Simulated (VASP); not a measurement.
# Mo3Pt (Pm-3n) in VASP: relaxation of cell and atoms with r2SCAN

Aim: the relaxation of cell and atoms of Mo3Pt with r2SCAN.

All numbers are computed with VASP 6.6.1; they aren't measurements. Logs are shortened: lines on timing, memory, paths and dates and some standing lists are left out, and cuts for length are marked.

**1. The cell of the first run**

It takes space group Pm-3n (No. 223, cubic). Conventional cell: a = 4.987 Å, b = 4.987 Å, c = 4.987 Å, α = 90.00°, β = 90.00°, γ = 90.00°. Within 3.3 Å of Mo (site symmetry -4m2) lie 10 Mo at 2.49 to 3.05 Å and 4 Pt at 2.79 Å. Pt (site symmetry m-3) has 12 Mo at 2.79 Å within 3.7 Å.

**2. Relaxation of cell and atoms, r2SCAN**

Input file POSCAR:

```
Mo3Pt
1.0
    4.9870000000      0.0000000000      0.0000000000
    0.0000000000      4.9870000000      0.0000000000
    0.0000000000      0.0000000000      4.9870000000
Mo Pt
6 2
Direct
    0.2500000000      0.0000000000      0.5000000000
    0.5000000000      0.7500000000      0.0000000000
    0.7500000000      0.0000000000      0.5000000000
    0.5000000000      0.2500000000      0.0000000000
    0.0000000000      0.5000000000      0.7500000000
    0.0000000000      0.5000000000      0.2500000000
    0.0000000000      0.0000000000      0.0000000000
    0.5000000000      0.5000000000      0.5000000000
```

Input file INCAR.step1:

```
SYSTEM = Mo3Pt
PREC = Accurate
ENCUT = 600
ISMEAR = 0
SIGMA = 0.1
LREAL = .False.
LASPH = .True.
NELM = 60
GGA = PE
ALGO = Normal
EDIFF = 1E-4
LWAVE = .True.
LCHARG = .False.
LUSENCCL = .False.
```

Input file INCAR.step2:

```
SYSTEM = Mo3Pt
PREC = Accurate
ENCUT = 600
EDIFF = 1E-6
ISMEAR = 0
SIGMA = 0.1
LREAL = .False.
LASPH = .True.
NELM = 60
ALGO = Normal
ISIF = 3
LWAVE = .False.
LCHARG = .False.
METAGGA = R2SCAN
LMIXTAU = .True.
IBRION = 2
NSW = 100
EDIFFG = -0.01
ISTART = 1
LUSENCCL = .False.
```

Input file KPOINTS:

```
Automatic mesh
0
Gamma
  8 8 8
  0 0 0
```

Potentials or basis: VASP PAW PBE potentials, release 64 (Mo_sv, Pt).

Started as:

```
cat potpaw_PBE.64/Mo_sv/POTCAR potpaw_PBE.64/Pt/POTCAR > POTCAR
cp INCAR.step1 INCAR
mpirun -np 1 vasp_std > vasp.out
cp INCAR.step2 INCAR
mpirun -np 1 vasp_std > vasp.out
```

OUTCAR:

```text
SYSTEM = Mo3Pt
   PREC = Accurate
   ENCUT = 600
   EDIFF = 1E-6
   ISMEAR = 0
   LREAL = .False.
   LASPH = .True.
   NELM = 60
   ISIF = 3
   METAGGA = R2SCAN
   IBRION = 2
   NSW = 100
   EDIFFG = -0.01
   ISTART = 1

 ion  position               nearest neighbor table
   1  0.250  0.000  0.500-   3 2.49   3 2.49   8 2.79   7 2.79   8 2.79   7 2.79   4 3.05   2 3.05
                             4 3.05   5 3.05   5 3.05   6 3.05   6 3.05   2 3.05
   2  0.500  0.750  0.000-   4 2.49   4 2.49   8 2.79   8 2.79   7 2.79   7 2.79   1 3.05   1 3.05
                             3 3.05   5 3.05   6 3.05   5 3.05   6 3.05   3 3.05
   3  0.750  0.000  0.500-   1 2.49   1 2.49   8 2.79   7 2.79   8 2.79   7 2.79   4 3.05   2 3.05
                             4 3.05   5 3.05   5 3.05   6 3.05   6 3.05   2 3.05
   4  0.500  0.250  0.000-   2 2.49   2 2.49   8 2.79   8 2.79   7 2.79   7 2.79   3 3.05   1 3.05
                             3 3.05   5 3.05   6 3.05   5 3.05   6 3.05   1 3.05
   5  0.000  0.500  0.750-   6 2.49   6 2.49   8 2.79   7 2.79   7 2.79   8 2.79   3 3.05   4 3.05
                             1 3.05   3 3.05   1 3.05   2 3.05   4 3.05   2 3.05
   6  0.000  0.500  0.250-   5 2.49   5 2.49   8 2.79   7 2.79   7 2.79   8 2.79   3 3.05   4 3.05
                             1 3.05   3 3.05   1 3.05   2 3.05   4 3.05   2 3.05
   7  0.000  0.000  0.000-   1 2.79   2 2.79   3 2.79   4 2.79   5 2.79   6 2.79   1 2.79   3 2.79
                             5 2.79   6 2.79   2 2.79   4 2.79
   8  0.500  0.500  0.500-   1 2.79   2 2.79   3 2.79   4 2.79   5 2.79   6 2.79   2 2.79   4 2.79
                             1 2.79   3 2.79   5 2.79   6 2.79

  LATTYP: Found a simple cubic cell.
 ALAT       =     4.9870000000

  Lattice vectors:

 A1 = (   4.9870000000,   0.0000000000,   0.0000000000)
 A2 = (   0.0000000000,   4.9870000000,   0.0000000000)
 A3 = (   0.0000000000,   0.0000000000,   4.9870000000)

Analysis of symmetry for initial positions (statically):
=====================================================================
 Subroutine PRICEL returns:
 Original cell was already a primitive cell.

 Routine SETGRP: Setting up the symmetry group for a
 simple cubic supercell.

 Subroutine GETGRP returns: Found 48 space group operations
 (whereof 24 operations were pure point group operations)
 out of a pool of 48 trial point group operations.

The static configuration has the point symmetry T_h .
 The point group associated with its full space group is O_h .

Analysis of symmetry for dynamics (positions and initial velocities):
=====================================================================
 Subroutine PRICEL returns:
 Original cell was already a primitive cell.

 Routine SETGRP: Setting up the symmetry group for a
 simple cubic supercell.

 Subroutine GETGRP returns: Found 48 space group operations
 (whereof 24 operations were pure point group operations)
 out of a pool of 48 trial point group operations.

The dynamic configuration has the point symmetry T_h .
 The point group associated with its full space group is O_h .

 Subroutine INISYM returns: Found 48 space group operations
 (whereof 24 operations are pure point group operations),
 and found     1 'primitive' translations

----------------------------------------------------------------------------------------

                                     Primitive cell

  volume of cell :     124.0275

  direct lattice vectors                    reciprocal lattice vectors
     4.987000000  0.000000000  0.000000000     0.200521356  0.000000000  0.000000000
     0.000000000  4.987000000  0.000000000     0.000000000  0.200521356  0.000000000
     0.000000000  0.000000000  4.987000000     0.000000000  0.000000000  0.200521356

  length of vectors
     4.987000000  4.987000000  4.987000000     0.200521356  0.200521356  0.200521356

  position of ions in fractional coordinates (direct lattice)
     0.250000000  0.000000000  0.500000000
     0.500000000  0.750000000  0.000000000
     0.750000000  0.000000000  0.500000000
     0.500000000  0.250000000  0.000000000
     0.000000000  0.500000000  0.750000000
     0.000000000  0.500000000  0.250000000
     0.000000000  0.000000000  0.000000000
     0.500000000  0.500000000  0.500000000

  ion indices of the primitive-cell ions
   primitive index   ion index
                 1           1
                 2           2
                 3           3
                 4           4
                 5           5
                 6           6
                 7           7
                 8           8

----------------------------------------------------------------------------------------

 KPOINTS: Automatic mesh

Automatic generation of k-mesh.
 Grid dimensions read from file:
 generate k-points for:    8    8    8

 Generating k-lattice:

  Cartesian coordinates                     Fractional coordinates (reciprocal lattice)
     0.025065169  0.000000000  0.000000000     0.125000000  0.000000000  0.000000000
     0.000000000  0.025065169  0.000000000     0.000000000  0.125000000  0.000000000
     0.000000000  0.000000000  0.025065169     0.000000000  0.000000000  0.125000000

  Length of vectors
     0.025065169  0.025065169  0.025065169

  Shift w.r.t. Gamma in fractional coordinates (k-lattice)
     0.000000000  0.000000000  0.000000000

 Subroutine IBZKPT returns following result:
 ===========================================

 Found     35 irreducible k-points:

 Following reciprocal coordinates:
            Coordinates               Weight
  0.000000  0.000000  0.000000      1.000000
  0.125000  0.000000  0.000000      6.000000
  0.250000  0.000000  0.000000      6.000000
  0.375000  0.000000  0.000000      6.000000
  0.500000  0.000000  0.000000      3.000000
  0.125000  0.125000  0.000000     12.000000
[... 16 lines left out ...]
  0.375000  0.375000  0.125000     24.000000
  0.500000  0.375000  0.125000     24.000000
 [... further k-points ...]
   k-points           NKPTS =     35   k-points in BZ     NKDIM =     35   number of bands    NBANDS=     62
   number of dos      NEDOS =    301   number of ions     NIONS =      8
   total plane-waves  NPLWV =  64000
   dimension x,y,z NGX =    40 NGY =   40 NGZ =   40
   dimension x,y,z NGXF=    80 NGYF=   80 NGZF=   80
   ions per type =               6   2
   NGX,Y,Z   is equivalent  to a cutoff of  13.33, 13.33, 13.33 a.u.
   NGXF,Y,Z  is equivalent  to a cutoff of  26.67, 26.67, 26.67 a.u.
 SYSTEM =  Mo3Pt
   PREC   = accura    normal or accurate (medium, high low for compatibility)
   ISTART =      1    job   : 0-new  1-cont  2-samecut
   ICHARG =      0    charge: 1-file 2-atom 10-const
   ISPIN  =      1    spin polarized calculation?
   LNONCOLLINEAR =      F non collinear calculations
   LSORBIT =      F    spin-orbit coupling
   LASPH  =      T    aspherical Exc in radial PAW
   ENCUT  =  600.0 eV  44.10 Ry    6.64 a.u.   9.96  9.96  9.96*2*pi/ulx,y,z
   NELM   =     60;   NELMIN=  2; NELMDL=  0     # of ELM steps
   EDIFF  = 0.1E-05   stopping-criterion for ELM
   LREAL  =      F    real-space projection
   EDIFFG = -.1E-01   stopping-criterion for IOM
   NSW    =    100    number of steps for IOM
   IBRION =      2    ionic relax: 0-MD 1-quasi-New 2-CG
   NFREE  =      1    steps in history (QN), initial steepest desc. (CG)
   ISIF   =      3    stress and relaxation
   ISYM   =      2    0-nonsym 1-usesym 2-fastsym
   POTIM  = 0.5000    time-step for ionic-motion
   TEBEG  =    0.0;   TEEND  =   0.0 temperature during run
   PSTRESS=    0.0 pullay stress
   NELECT =     104.0000    total number of electrons
   NUPDOWN=      -1.0000    fix difference up-down
   EMIN   =  10.00;   EMAX   =-10.00  energy-range for DOS
   EFERMI =   0.00;   METHOD = LEGACY
   ISMEAR =     0;   SIGMA  =   0.10  broadening in eV -4-tet -1-fermi 0-gaus
   EFERMI_NEDOS =   21; number of points for ismear=-14 and -15
   IALGO  =     38    algorithm
   IMIX   =      4    mixing-type and parameters
     AMIX     =   0.40;   BMIX     =  1.00
     AMIX_MAG =   1.60;   BMIX_MAG =  1.00
  volume/ion in A,a.u.               =      15.50       104.62
  Fermi-wavevector in a.u.,A,eV,Ry     =   1.543760  2.917284 32.425354  2.383196
  Thomas-Fermi vector in A             =   2.649378
   LORBIT       =      0    0 simple, 1 ext, 2 COOP (PROOUT), +10 PAW based schemes
   METAGGA = R2SCAN    functional components
   LHFCALC =     F    Hartree Fock is set to
   AEXX    =    0.0000 exact exchange contribution
   IVDW    =     0    specifies the selected vdW correction
   LEPSILON=     F    determine dielectric tensor
   LRPA    =     F    only Hartree local field effects (RPA)
 conjugate gradient relaxation of ions
 non-spin polarized calculation
 Gauss-broadening in eV      SIGMA  =   0.10
  energy-cutoff  :      600.00
  volume of cell :      124.03
 maximum number of plane-waves:      4224
 NGX is ok and might be reduce to    40
   NGX = 19   NGY = 19   NGZ = 19

--------------------------------------- Ionic step        1  -------------------------------------------

 number of electron     104.0000022 magnetization

 Free energy of the ion-electron system (eV)
  ---------------------------------------------------
  ext. energy  EPLUGINS =         0.00000000
  ---------------------------------------------------
  free energy    TOTEN  =      -260.28195751 eV

  energy without entropy =     -260.23407578  energy(sigma->0) =     -260.25801665

------------------------ aborting loop because EDIFF is reached ----------------------------------------

  FORCE on cell =-STRESS in cart. coord.  units (eV):
  Direction    XX          YY          ZZ          XY          YZ          ZX
  --------------------------------------------------------------------------------------
  -------------------------------------------------------------------------------------
  Total        0.5133338      0.5133338      0.5133338      0.0000000      0.0000000     -0.0000000
  in kB        6.6312035      6.6312035      6.6312035      0.0000000      0.0000000     -0.0000000
  external PRESSURE =       6.6312035 kB  Pullay stress =       0.0000000 kB
[... 69 lines left out ...]
  energy  without entropy=     -260.2282117798  energy(sigma->0) =     -260.25277251

--------------------------------------- Ionic step        3  -------------------------------------------

 number of electron     104.0000025 magnetization

 Free energy of the ion-electron system (eV)
  ---------------------------------------------------
  ext. energy  EPLUGINS =         0.00000000
  ---------------------------------------------------
  free energy    TOTEN  =      -260.28255198 eV

  energy without entropy =     -260.23434953  energy(sigma->0) =     -260.25845075

 E-fermi :  12.1056     XC(G=0): -14.6330

 val. band max:       12.1014051317   @ k =   0.1250   0.0000   0.0000
 cond. band min:      12.1114102358   @ k =   0.5000   0.1250   0.1250
 fundamental gap:      0.0100051040
 Fermi energy:        12.1055521750

 k-point     1 :       0.0000    0.0000    0.0000
  band No.  band energies     occupation
      1     -50.9996      2.00000
      2     -50.9022      2.00000
      3     -50.9022      2.00000
      4     -50.6107      2.00000
      5     -50.6107      2.00000
      6     -50.6107      2.00000
[... 1549 lines left out ...]
     61      14.3699      0.00000
     62      14.6039      0.00000

 [... further k-points ...]
[... 5 lines left out ...]
  --------------------------------------------------------------------------------------
  -------------------------------------------------------------------------------------
  Total        0.0142308      0.0142308      0.0142308     -0.0000000      0.0000000      0.0000000
  in kB        0.1834038      0.1834038      0.1834038     -0.0000000      0.0000000      0.0000000
  external PRESSURE =       0.1834038 kB  Pullay stress =       0.0000000 kB
[... 23 lines left out ...]
  FREE ENERGIE OF THE ION-ELECTRON SYSTEM (eV)
  ---------------------------------------------------
  free  energy   TOTEN  =      -260.2825519817 eV

  energy  without entropy=     -260.2343495252  energy(sigma->0) =     -260.25845075

 reached required accuracy - stopping structural energy minimisation
```

Wall time 9.1 min (1 × NVIDIA H100 80GB with 1 thread of Intel Xeon Platinum 8481C at 2.70GHz (Sapphire Rapids), shared host); peak memory 1.4 GiB.

What came out:

```yaml
Free_energy: -260.2826 eV
Relaxed_volume: 15.54 Å³/atom
Relaxed_cell: a = 4.991 Å, b = 4.991 Å, c = 4.991 Å, α = 90.00°, β = 90.00°, γ = 90.00°
Space_group_after_relaxing_to_0.1_Å: Pm-3n (No. 223)
Energy_gained_by_relaxing: 0.1 meV/atom
Ionic_steps: 3
Pressure_after_relaxing: 0.0 GPa
Band_gap_on_the_k_mesh: zero (bands 52 and 53 overlap by 0.74 eV)
```

The path:
| step | energy change (eV) | largest force (eV/Å) | pressure (GPa) | volume (Å³) |
| --- | --- | --- | --- | --- |
| 1 | 0.0000 | 0.0000 | 0.66 | 124.03 |
| 2 | 0.0046 | 0.0000 | -1.91 | 125.18 |
| 3 | -0.0006 | 0.0000 | 0.02 | 124.32 |

Final structure:
```yaml
crystal:
  lattice:
    - [4.99088, 0.00000, 0.00000]
    - [0.00000, 4.99088, 0.00000]
    - [0.00000, 0.00000, 4.99088]
  atoms:
    - { symbol: Mo, position: [0.25000, 0.00000, 0.50000] }
    - { symbol: Mo, position: [0.50000, 0.75000, 0.00000] }
    - { symbol: Mo, position: [0.75000, 0.00000, 0.50000] }
    - { symbol: Mo, position: [0.50000, 0.25000, 0.00000] }
    - { symbol: Mo, position: [0.00000, 0.50000, 0.75000] }
    - { symbol: Mo, position: [0.00000, 0.50000, 0.25000] }
    - { symbol: Pt, position: [0.00000, 0.00000, 0.00000] }
    - { symbol: Pt, position: [0.50000, 0.50000, 0.50000] }
```

Caveat: the PAW data sets were made with another functional, which shifts forces and pressure a little; spin-orbit coupling is left out, which moves the levels of the heavy elements.
